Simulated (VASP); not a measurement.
# Ta8Se15 (a cell with a defect) in VASP: single point with PBEsol

Aim: the single point of Ta8Se15 (a cell with a defect) with PBEsol.

All numbers are computed with VASP 6.6.1; they aren't measurements. Logs are shortened: lines on timing, memory, paths and dates and some standing lists are left out, and cuts for length are marked.

## 1. The cell of the first run

The cell holds a defect, 23 atoms: a = 6.842 Å, b = 6.842 Å, c = 12.677 Å, α = 90.00°, β = 90.00°, γ = 120.00°.

## 2. Single point, PBEsol

File INCAR:

```
SYSTEM = Ta8Se15
ALGO = Normal
EDIFF = 1E-6
ENCUT = 520
GGA = PS
ISIF = 2
ISMEAR = -1
LASPH = .True.
LCHARG = .False.
LREAL = Auto
LWAVE = .False.
NBANDS = 106
NELM = 100
PREC = Accurate
SIGMA = 0.05
```

File KPOINTS:

```
k-points
0
Gamma
  3 3 1
  0 0 0
```

File POSCAR:

```
Ta8Se15
1.0
    6.8421936900      0.0000014300      0.0000000000
   -3.4210956000      5.9255142700      0.0000000000
    0.0000000000      0.0000000000     12.6770044300
Ta Se
8 15
Direct
    0.0006235538      0.0003555808      0.2457466208
    0.0003718677      0.0008539342      0.7517404488
    0.0445396000      0.5223652826      0.2454628786
    0.0097716384      0.5055335030      0.7504707482
    0.4787009468     -0.0435323708      0.2454997170
    0.4957241610     -0.0084608199      0.7504416404
    0.4786903787      0.5223348007      0.2454508884
    0.4957820208      0.5056229982      0.7504721681
    0.1663344641      0.3317804451      0.1089554719
    0.3344063800      0.1679293098      0.6208455667
    0.3364088872      0.1688893948      0.8812279795
    0.1663425302      0.8347170451      0.1089666733
    0.3337785387      0.6675964891      0.6150951546
    0.1649620712      0.8360460440      0.3827214092
    0.3337857931      0.6676349668      0.8851091803
    0.6673091957      0.3336895256      0.1560725967
    0.8333797108      0.1678726542      0.6208230062
    0.1649800599      0.3290660819      0.3826706874
    0.8323614796      0.1688556915      0.8812469114
    0.6692520163      0.8347278932      0.1089605204
    0.8334489801      0.6668695118      0.6208527451
    0.6719730303      0.8359654223      0.3827135209
    0.8324410411      0.6648720482      0.8812719173
```

Potentials or basis: VASP PAW PBE potentials, release 64 (Ta_pv, Se).

On the command line:

```sh
$ cat potpaw_PBE.64/Ta_pv/POTCAR potpaw_PBE.64/Se/POTCAR > POTCAR
$ mpirun -np 1 vasp_std > vasp.out
```

OUTCAR:

```text
SYSTEM = Ta8Se15
   EDIFF = 1E-6
   ENCUT = 520
   GGA = PS
   ISIF = 2
   ISMEAR = -1
   LASPH = .True.
   LREAL = Auto
   NELM = 100
   PREC = Accurate

 ion  position               nearest neighbor table
   1  0.001  0.000  0.246-  18 2.61  22 2.61  14 2.61  12 2.62  20 2.62   9 2.62   3 3.43   5 3.43
                             7 3.43   5 3.43   7 3.43   3 3.43
   2  0.000  0.001  0.752-  11 2.58  19 2.58  23 2.58  21 2.58  10 2.58  17 2.58   8 3.42   4 3.42
                             6 3.42   6 3.42   4 3.42   8 3.42
   3  0.045  0.522  0.245-  16 2.51  12 2.54   9 2.54  18 2.56  14 2.56   5 2.97   7 2.97   1 3.43
                             1 3.43
   4  0.010  0.506  0.750-  15 2.57  13 2.58  21 2.59  17 2.59  19 2.59  23 2.59   8 3.33   6 3.33
                             2 3.42   2 3.42   6 3.52   8 3.52
   5  0.479  0.956  0.245-  16 2.51  20 2.54  12 2.55  14 2.56  22 2.56   7 2.97   3 2.97   1 3.43
                             1 3.43
   6  0.496  0.992  0.750-  15 2.57  13 2.57  17 2.59  10 2.59  11 2.59  19 2.59   8 3.32   4 3.33
                             2 3.42   2 3.42   4 3.52   8 3.52
   7  0.479  0.522  0.245-  16 2.51   9 2.54  20 2.54  18 2.56  22 2.56   5 2.97   3 2.97   1 3.43
                             1 3.43
   8  0.496  0.506  0.750-  15 2.57  13 2.57  21 2.59  10 2.59  11 2.59  23 2.59   6 3.32   4 3.33
                             2 3.42   2 3.42   4 3.52   6 3.52
   9  0.166  0.332  0.109-   7 2.54   3 2.54   1 2.62
  10  0.334  0.168  0.621-   2 2.58   6 2.59   8 2.59
  11  0.336  0.169  0.881-   2 2.58   6 2.59   8 2.59
  12  0.166  0.835  0.109-   3 2.54   5 2.55   1 2.62
  13  0.334  0.668  0.615-   6 2.57   8 2.57   4 2.58
  14  0.165  0.836  0.383-   5 2.56   3 2.56   1 2.61
  15  0.334  0.668  0.885-   6 2.57   8 2.57   4 2.57
  16  0.667  0.334  0.156-   3 2.51   7 2.51   5 2.51
  17  0.833  0.168  0.621-   2 2.58   6 2.59   4 2.59
  18  0.165  0.329  0.383-   7 2.56   3 2.56   1 2.61
  19  0.832  0.169  0.881-   2 2.58   4 2.59   6 2.59
  20  0.669  0.835  0.109-   7 2.54   5 2.54   1 2.62
  21  0.833  0.667  0.621-   2 2.58   4 2.59   8 2.59
  22  0.672  0.836  0.383-   7 2.56   5 2.56   1 2.61
  23  0.832  0.665  0.881-   2 2.58   8 2.59   4 2.59

  LATTYP: Found a hexagonal cell.
 ALAT       =     6.8421936900
 C/A-ratio  =     1.8527690101

  Lattice vectors:

 A1 = (   6.8421936900,   0.0000014300,   0.0000000000)
 A2 = (  -3.4210956000,   5.9255142700,   0.0000000000)
 A3 = (   0.0000000000,   0.0000000000,  12.6770044300)

Analysis of symmetry for initial positions (statically):
=====================================================================
 Subroutine PRICEL returns:
 Original cell was already a primitive cell.

[... 150 lines left out ...]
   ISYM   =      2    0-nonsym 1-usesym 2-fastsym
   POTIM  = 0.5000    time-step for ionic-motion
   TEBEG  =    0.0;   TEEND  =   0.0 temperature during run
   PSTRESS=    0.0 pullay stress
   NELECT =     178.0000    total number of electrons
   NUPDOWN=      -1.0000    fix difference up-down
   EMIN   =  10.00;   EMAX   =-10.00  energy-range for DOS
   EFERMI =   0.00;   METHOD = LEGACY
   ISMEAR =    -1;   SIGMA  =   0.05  broadening in eV -4-tet -1-fermi 0-gaus
   EFERMI_NEDOS =   21; number of points for ismear=-14 and -15
   IALGO  =     38    algorithm
   IMIX   =      4    mixing-type and parameters
     AMIX     =   0.40;   BMIX     =  1.00
     AMIX_MAG =   1.60;   BMIX_MAG =  1.00
  volume/ion in A,a.u.               =      22.35       150.80
  Fermi-wavevector in a.u.,A,eV,Ry     =   1.149658  2.172539 17.983015  1.321714
  Thomas-Fermi vector in A             =   2.286327
   LORBIT       =      0    0 simple, 1 ext, 2 COOP (PROOUT), +10 PAW based schemes
   GGA     = PS    functional components
   LHFCALC =     F    Hartree Fock is set to
   AEXX    =    0.0000 exact exchange contribution
   IVDW    =     0    specifies the selected vdW correction
   LEPSILON=     F    determine dielectric tensor
   LRPA    =     F    only Hartree local field effects (RPA)
 non-spin polarized calculation
  energy-cutoff  :      520.00
  volume of cell :      513.97
 maximum number of plane-waves:     13860
 NGX is ok and might be reduce to    54
   NGX = 25   NGY = 25   NGZ = 47

 number of electron     178.0000001 magnetization

 Free energy of the ion-electron system (eV)
  ---------------------------------------------------
  ext. energy  EPLUGINS =         0.00000000
  ---------------------------------------------------
  free energy    TOTEN  =      -175.55595259 eV

  energy without entropy =     -175.44972454  energy(sigma->0) =     -175.50283857

 E-fermi :   3.9952     XC(G=0): -10.3250

 val. band max:        3.9486243287   @ k =  -0.3333   0.3333   0.0000
 cond. band min:       4.0874302443   @ k =   0.0000   0.0000   0.0000
 fundamental gap:      0.1388059156
 Fermi energy:         3.9952147944

 k-point     1 :       0.0000    0.0000    0.0000
  band No.  band energies     occupation
      1     -30.9868      2.00000
      2     -30.9576      2.00000
      3     -30.9575      2.00000
      4     -30.8313      2.00000
      5     -30.7968      2.00000
      6     -30.7968      2.00000
[... 509 lines left out ...]
    100       6.4340      0.00000
    101       6.4411      0.00000
 [bands above 101 left out]

------------------------ aborting loop because EDIFF is reached ----------------------------------------

  FORCE on cell =-STRESS in cart. coord.  units (eV):
  Direction    XX          YY          ZZ          XY          YZ          ZX
  --------------------------------------------------------------------------------------
  -------------------------------------------------------------------------------------
  Total        1.6189987      1.6044913      4.0500498     -0.0057188      0.0028868     -0.0023809
  in kB        5.0468334      5.0016102     12.6250423     -0.0178269      0.0089990     -0.0074218
  external PRESSURE =       7.5578286 kB  Pullay stress =       0.0000000 kB

 VOLUME and BASIS-vectors are now :
 -----------------------------------------------------------------------------
  energy-cutoff  :      520.00
  volume of cell :      513.97
      direct lattice vectors                 reciprocal lattice vectors
     6.842193690  0.000001430  0.000000000     0.146151940  0.084380821  0.000000000
    -3.421095600  5.925514270  0.000000000    -0.000000035  0.168761703  0.000000000
     0.000000000  0.000000000 12.677004430     0.000000000  0.000000000  0.078882989

 POSITION                                       TOTAL-FORCE (eV/Angst)
 -----------------------------------------------------------------------------------
      0.00305      0.00211      3.11533        -0.001530      0.001612      0.001667
     -0.00038      0.00506      9.52982        -0.000275      0.002443     -0.003730
     -1.48231      3.09528      3.11173        -0.004831     -0.003485      0.013909
     -1.66262      2.99555      9.51372        -0.002542     -0.000334      0.002975
      0.00320      5.66756      3.11220        -0.001208      0.005276      0.013319
     -0.00031      5.87538      9.51335         0.000679      0.004010      0.002561
[... 15 lines left out ...]
      1.73785      4.95353      4.85166         0.013952      0.010304      0.049551
      3.42113      3.93971     11.17189        -0.000440      0.000649      0.037632
 -----------------------------------------------------------------------------------
    total drift:                                0.007689      0.005040     -0.035573

  FREE ENERGIE OF THE ION-ELECTRON SYSTEM (eV)
  ---------------------------------------------------
  free  energy   TOTEN  =      -175.5559525929 eV

  energy  without entropy=     -175.4497245394  energy(sigma->0) =     -175.50283857
```

Run time: 21 min. Hardware: 1 thread of Intel Xeon 8259CL, shared host; peak memory 0.66 GiB.

What came out:

- Free energy: -175.5560 eV
- Pressure: 0.8 GPa
- Largest force: 0.054 eV/Å
- Band gap on the k mesh: zero (bands 89 and 90 overlap by 0.22 eV)

Forces on the atoms (eV/Å):
```
Ta  -0.002  0.002  0.002
Ta   0.000  0.002 -0.004
Ta  -0.005 -0.003  0.014
Ta  -0.003  0.000  0.003
Ta  -0.001  0.005  0.013
Ta   0.001  0.004  0.003
Ta   0.005 -0.003  0.013
Ta   0.001 -0.002  0.003
Se   0.000 -0.007 -0.047
Se  -0.004 -0.006 -0.050
Se   0.008  0.004  0.043
Se  -0.004  0.003 -0.047
Se   0.000 -0.003 -0.043
Se  -0.012  0.007  0.049
Se   0.001 -0.006  0.046
Se  -0.003  0.000 -0.039
Se   0.005 -0.004 -0.047
Se   0.000 -0.014  0.052
Se  -0.007  0.005  0.042
Se   0.007  0.002 -0.047
Se  -0.001  0.002 -0.046
Se   0.014  0.010  0.050
Se   0.000  0.001  0.038
```

Stress tensor (GPa, compression positive):
```
0.50 0.00 0.00
0.00 0.50 0.00
0.00 0.00 1.26
```

Caveat: the k points lie up to 0.50 Å⁻¹ apart; the PAW data sets were made with another functional, which shifts forces and pressure a little; spin-orbit coupling is left out, which moves the levels of the heavy elements.
